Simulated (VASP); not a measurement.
# SnSb in VASP: further runs, part 2 of 2

VASP 6.6.1. The steps go on from the part before.

## Step 4: Single point, PBE+MBD-FI (the (1 1 1) slab of SnSb, cut from the database cell, not relaxed)

The input, INCAR:

```
  ALGO = Normal
  DIPOL = 0.5 0.5 0.500
  EDIFF = 1E-6
  ENCUT = 520
  GGA = PE
  IDIPOL = 3
  ISIF = 2
  ISMEAR = -1
  IVDW = 263
  LASPH = T
  LCHARG = F
  LDIPOL = T
  LREAL = F
  LWAVE = F
  NBANDS = 48
  NELM = 80
  PREC = Accurate
  SIGMA = 0.1
```

The input, KPOINTS:

```
k-points
0
Gamma
  7 7 1
```

The input, POSCAR:

```
SnSb
1.0
    4.3345645687      0.0000000000      0.0000000000
   -2.1672822843      3.7538430308      0.0000000000
    0.0000000000      0.0000000000     27.3870500255
Sb Sn
4 4
Direct
    0.3333333333      0.6666666667      0.2738520576
    0.0000000000      0.0000000000      0.4030794532
    0.6666666667      0.3333333333      0.5323068489
    0.3333333333      0.6666666667      0.6615342446
    0.6666666667      0.3333333333      0.3384657554
    0.3333333333      0.6666666667      0.4676931511
    0.0000000000      0.0000000000      0.5969205468
    0.6666666667      0.3333333333      0.7261479424
```

Potentials or basis: VASP PAW PBE potentials, release 54 (Sb, Sn_d).

Run with:

```
$ cat potpaw_PBE.54/Sb/POTCAR potpaw_PBE.54/Sn_d/POTCAR > POTCAR
$ mpirun -np 1 vasp_std > vasp.out
```

OUTCAR:

```text
EDIFF = 1E-6
   ENCUT = 520
   GGA = PE
   ISIF = 2
   ISMEAR = -1
   IVDW = 263
   LASPH = T
   LREAL = F
   NELM = 80
   PREC = Accurate
  IVDW = 263

 ion  position               nearest neighbor table
   1  0.333  0.667  0.274-   5 3.06   5 3.06   5 3.06
   2  0.000  0.000  0.403-   5 3.06   5 3.06   5 3.06   6 3.07   6 3.07   6 3.07
   3  0.667  0.333  0.532-   6 3.06   6 3.06   6 3.06   7 3.07   7 3.07   7 3.07
   4  0.333  0.667  0.662-   8 3.06   7 3.06   8 3.06   7 3.06   7 3.06   8 3.06
   5  0.667  0.333  0.338-   1 3.06   2 3.06   1 3.06   2 3.06   2 3.06   1 3.06
   6  0.333  0.667  0.468-   3 3.06   3 3.06   3 3.06   2 3.07   2 3.07   2 3.07
   7  0.000  0.000  0.597-   4 3.06   4 3.06   4 3.06   3 3.07   3 3.07   3 3.07
   8  0.667  0.333  0.726-   4 3.06   4 3.06   4 3.06

  LATTYP: Found a hexagonal cell.
 ALAT       =     4.3345645687
 C/A-ratio  =     6.3182932429

  Lattice vectors:

 A1 = (   4.3345645687,   0.0000000000,   0.0000000000)
 A2 = (  -2.1672822843,   3.7538430308,   0.0000000000)
 A3 = (   0.0000000000,   0.0000000000,  27.3870500255)

Analysis of symmetry for initial positions (statically):
=====================================================================
 Subroutine PRICEL returns:
 Original cell was already a primitive cell.

 Routine SETGRP: Setting up the symmetry group for a
 hexagonal supercell.

 Subroutine GETGRP returns: Found  6 space group operations
 (whereof  6 operations were pure point group operations)
 out of a pool of 24 trial point group operations.

The static configuration has the point symmetry C_3v.

Analysis of symmetry for dynamics (positions and initial velocities):
=====================================================================
 Subroutine PRICEL returns:
 Original cell was already a primitive cell.

 Routine SETGRP: Setting up the symmetry group for a
 hexagonal supercell.

 Subroutine GETGRP returns: Found  6 space group operations
 (whereof  6 operations were pure point group operations)
 out of a pool of 24 trial point group operations.

The dynamic configuration has the point symmetry C_3v.

 Subroutine INISYM returns: Found  6 space group operations
 (whereof  6 operations are pure point group operations),
 and found     1 'primitive' translations

----------------------------------------------------------------------------------------

                                     Primitive cell

  volume of cell :     445.6222

  direct lattice vectors                    reciprocal lattice vectors
     4.334564569  0.000000000  0.000000000     0.230703681  0.133196832  0.000000000
    -2.167282284  3.753843031  0.000000000     0.000000000  0.266393664  0.000000000
     0.000000000  0.000000000 27.387050025     0.000000000  0.000000000  0.036513608

  length of vectors
     4.334564569  4.334564569 27.387050025     0.266393664  0.266393664  0.036513608

  position of ions in fractional coordinates (direct lattice)
     0.333333333  0.666666667  0.273852058
     0.000000000  0.000000000  0.403079453
     0.666666667  0.333333333  0.532306849
     0.333333333  0.666666667  0.661534245
     0.666666667  0.333333333  0.338465755
     0.333333333  0.666666667  0.467693151
     0.000000000  0.000000000  0.596920547
     0.666666667  0.333333333  0.726147942

  ion indices of the primitive-cell ions
   primitive index   ion index
                 1           1
                 2           2
                 3           3
[... 54 lines left out ...]
   ISPIN  =      1    spin polarized calculation?
   LNONCOLLINEAR =      F non collinear calculations
   LSORBIT =      F    spin-orbit coupling
   LASPH  =      T    aspherical Exc in radial PAW
   ENCUT  =  520.0 eV  38.22 Ry    6.18 a.u.   8.06  8.06 50.92*2*pi/ulx,y,z
   NELM   =     80;   NELMIN=  2; NELMDL= -5     # of ELM steps
   EDIFF  = 0.1E-05   stopping-criterion for ELM
   LREAL  =      F    real-space projection
   EDIFFG = 0.1E-04   stopping-criterion for IOM
   NSW    =      0    number of steps for IOM
   IBRION =     -1    ionic relax: 0-MD 1-quasi-New 2-CG
   NFREE  =      0    steps in history (QN), initial steepest desc. (CG)
   ISIF   =      2    stress and relaxation
   ISYM   =      2    0-nonsym 1-usesym 2-fastsym
   POTIM  = 0.5000    time-step for ionic-motion
   TEBEG  =    0.0;   TEEND  =   0.0 temperature during run
   PSTRESS=    0.0 pullay stress
   NELECT =      76.0000    total number of electrons
   NUPDOWN=      -1.0000    fix difference up-down
   EMIN   =  10.00;   EMAX   =-10.00  energy-range for DOS
   EFERMI =   0.00;   METHOD = LEGACY
   ISMEAR =    -1;   SIGMA  =   0.10  broadening in eV -4-tet -1-fermi 0-gaus
   EFERMI_NEDOS =   21; number of points for ismear=-14 and -15
   IALGO  =     38    algorithm
   IMIX   =      4    mixing-type and parameters
     AMIX     =   0.40;   BMIX     =  1.00
     AMIX_MAG =   1.60;   BMIX_MAG =  1.00
  volume/ion in A,a.u.               =      55.70       375.90
  Fermi-wavevector in a.u.,A,eV,Ry     =   0.907870  1.715626 11.214306  0.824228
  Thomas-Fermi vector in A             =   2.031729
   LORBIT       =      0    0 simple, 1 ext, 2 COOP (PROOUT), +10 PAW based schemes
   GGA     = PE    functional components
   LHFCALC =     F    Hartree Fock is set to
   AEXX    =    0.0000 exact exchange contribution
   IVDW    =   263    specifies the selected vdW correction
   LEPSILON=     F    determine dielectric tensor
   LRPA    =     F    only Hartree local field effects (RPA)
 non-spin polarized calculation
  energy-cutoff  :      520.00
  volume of cell :      445.62
 maximum number of plane-waves:     12030
   NGX = 17   NGY = 17   NGZ =101

 dipolmoment           0.000000      0.000000      0.168258 electrons x Angstroem

 number of electron      76.0000003 magnetization

 dipolmoment           0.000000      0.000000     -0.059743 electrons x Angstroem

 Free energy of the ion-electron system (eV)
  ---------------------------------------------------
  ext. energy  EPLUGINS =         0.00000000
  ---------------------------------------------------
  free energy    TOTEN  =       -30.81466854 eV

  energy without entropy =      -30.64283376  energy(sigma->0) =      -30.72875115

 E-fermi :   1.5888     XC(G=0):  -5.7551

 val. band max:        1.5876534491   @ k =   0.4286   0.1429   0.0000
 cond. band min:       1.6450400720   @ k =   0.1429   0.1429   0.0000
 fundamental gap:      0.0573866229
 Fermi energy:         1.5888477311

 k-point     1 :       0.0000    0.0000    0.0000
  band No.  band energies     occupation
      1     -19.8902      2.00000
      2     -19.8902      2.00000
      3     -19.8746      2.00000
      4     -19.8668      2.00000
      5     -19.8668      2.00000
      6     -19.8254      2.00000
[... 397 lines left out ...]
     47       6.2585      0.00000
     48       6.6184      0.00000

------------------------ aborting loop because EDIFF is reached ----------------------------------------

 vacuum level on the upper side and lower side of the slab       (xc-potential included)        -0.473         0.157

  Hirshfeld charges:
            ion         q(e)
   ------------------------------
      1     Sb         -0.002
      2     Sb         -0.029
      3     Sb         -0.060
      4     Sb         -0.104
      5     Sn          0.011
      6     Sn          0.048
      7     Sn          0.068
      8     Sn          0.069

  Tkatchenko/Scheffler method for vdW energy calculation

  Edisp (eV):   -2.58346

  FORCE on cell =-STRESS in cart. coord.  units (eV):
  Direction    XX          YY          ZZ          XY          YZ          ZX
  --------------------------------------------------------------------------------------
  -------------------------------------------------------------------------------------
  Total      -3.67425    -3.67425    -0.69083    -0.00000    -0.00000    -0.00000
  in kB     -13.21029   -13.21029    -2.48379    -0.00000    -0.00000    -0.00000
  external pressure =       -9.63 kB  Pullay stress =        0.00 kB

 VOLUME and BASIS-vectors are now :
 -----------------------------------------------------------------------------
  energy-cutoff  :      520.00
  volume of cell :      445.62
      direct lattice vectors                 reciprocal lattice vectors
     4.334564569  0.000000000  0.000000000     0.230703681  0.133196832  0.000000000
    -2.167282284  3.753843031  0.000000000     0.000000000  0.266393664  0.000000000
     0.000000000  0.000000000 27.387050025     0.000000000  0.000000000  0.036513608

 POSITION                                       TOTAL-FORCE (eV/Angst)
 -----------------------------------------------------------------------------------
     -0.00000      2.50256      7.50000        -0.000000      0.000000      0.464034
      0.00000      0.00000     11.03916        -0.000000      0.000000      0.296275
      2.16728      1.25128     14.57831        -0.000000      0.000000     -0.127005
     -0.00000      2.50256     18.11747        -0.000000     -0.000000      0.689223
      2.16728      1.25128      9.26958        -0.000000     -0.000000     -0.746598
     -0.00000      2.50256     12.80874        -0.000000      0.000000      0.093116
      0.00000      0.00000     16.34789        -0.000000      0.000000     -0.282236
      2.16728      1.25128     19.88705         0.000000     -0.000000     -0.386810
 -----------------------------------------------------------------------------------
    total drift:                               -0.000000      0.000000     -0.000383

  FREE ENERGIE OF THE ION-ELECTRON SYSTEM (eV)
  ---------------------------------------------------
  free  energy   TOTEN  =       -33.3981286191 eV

  energy  without entropy=      -33.2262938389  energy(sigma->0) =      -33.31221123

 vacuum level on the upper side and lower side of the slab         5.671         6.355
```

Wall time 4.3 min (1 thread of Intel Xeon 6975P-C (Granite Rapids), shared host); peak memory 0.54 GiB.

What came out:

```yaml
Free_energy: -33.3981 eV
Largest_force: 0.747 eV/Å
Band_gap_on_the_k_mesh: none (metal or under the smearing width)
Hirshfeld_charges: Sb -0.00, -0.03, -0.06, -0.10; Sn +0.01, +0.05, +0.07 e
Dispersion_energy_per_atom: -0.323 eV
```

Forces in eV/Å, atoms in the order of the input:
```
Sb   0.000  0.000  0.464
Sb   0.000  0.000  0.296
Sb   0.000  0.000 -0.127
Sb   0.000  0.000  0.689
Sn   0.000  0.000 -0.747
Sn   0.000  0.000  0.093
Sn   0.000  0.000 -0.282
Sn   0.000  0.000 -0.387
```

Spin-orbit coupling is left out, which matters for the levels of Sb.

## Step 5: The runs side by side

| task | level | potentials or basis | cell | smearing | atoms held fixed (from 0) | gap on the mesh (eV) |
| --- | --- | --- | --- | --- | --- | --- |
| relaxation of the atoms | PBE | VASP PAW PBE potentials, release 64 (Sb, Sn_d) | atoms relaxed from: the (1 1 1) slab of SnSb, cut from the database cell, not relaxed | gaussian 0.05 eV | [0, 4, 1, 5] | none |
| relaxation of the atoms | PBE+TS | VASP PAW PBE potentials, release 64 (Sb, Sn_d) | atoms relaxed from: the (1 1 1) slab of SnSb, cut from the database cell, not relaxed | gaussian 0.05 eV | [0, 4, 1, 5] | none |
| single point | PBE+MBD-FI | VASP PAW PBE potentials, release 54 (Sb, Sn_d) | the (1 1 1) slab of SnSb, cut from the database cell, not relaxed | fermi-dirac 0.1 eV | - | none |

Alike in all rows: no spin polarisation; k mesh 7 × 7 × 1; cutoff (eV) 520.

Caveats: atom-pairwise D2, TS and ULG terms overbind metals (some runs).

Total energies depend on the potentials used, so only differences within one code and one set of settings carry meaning.
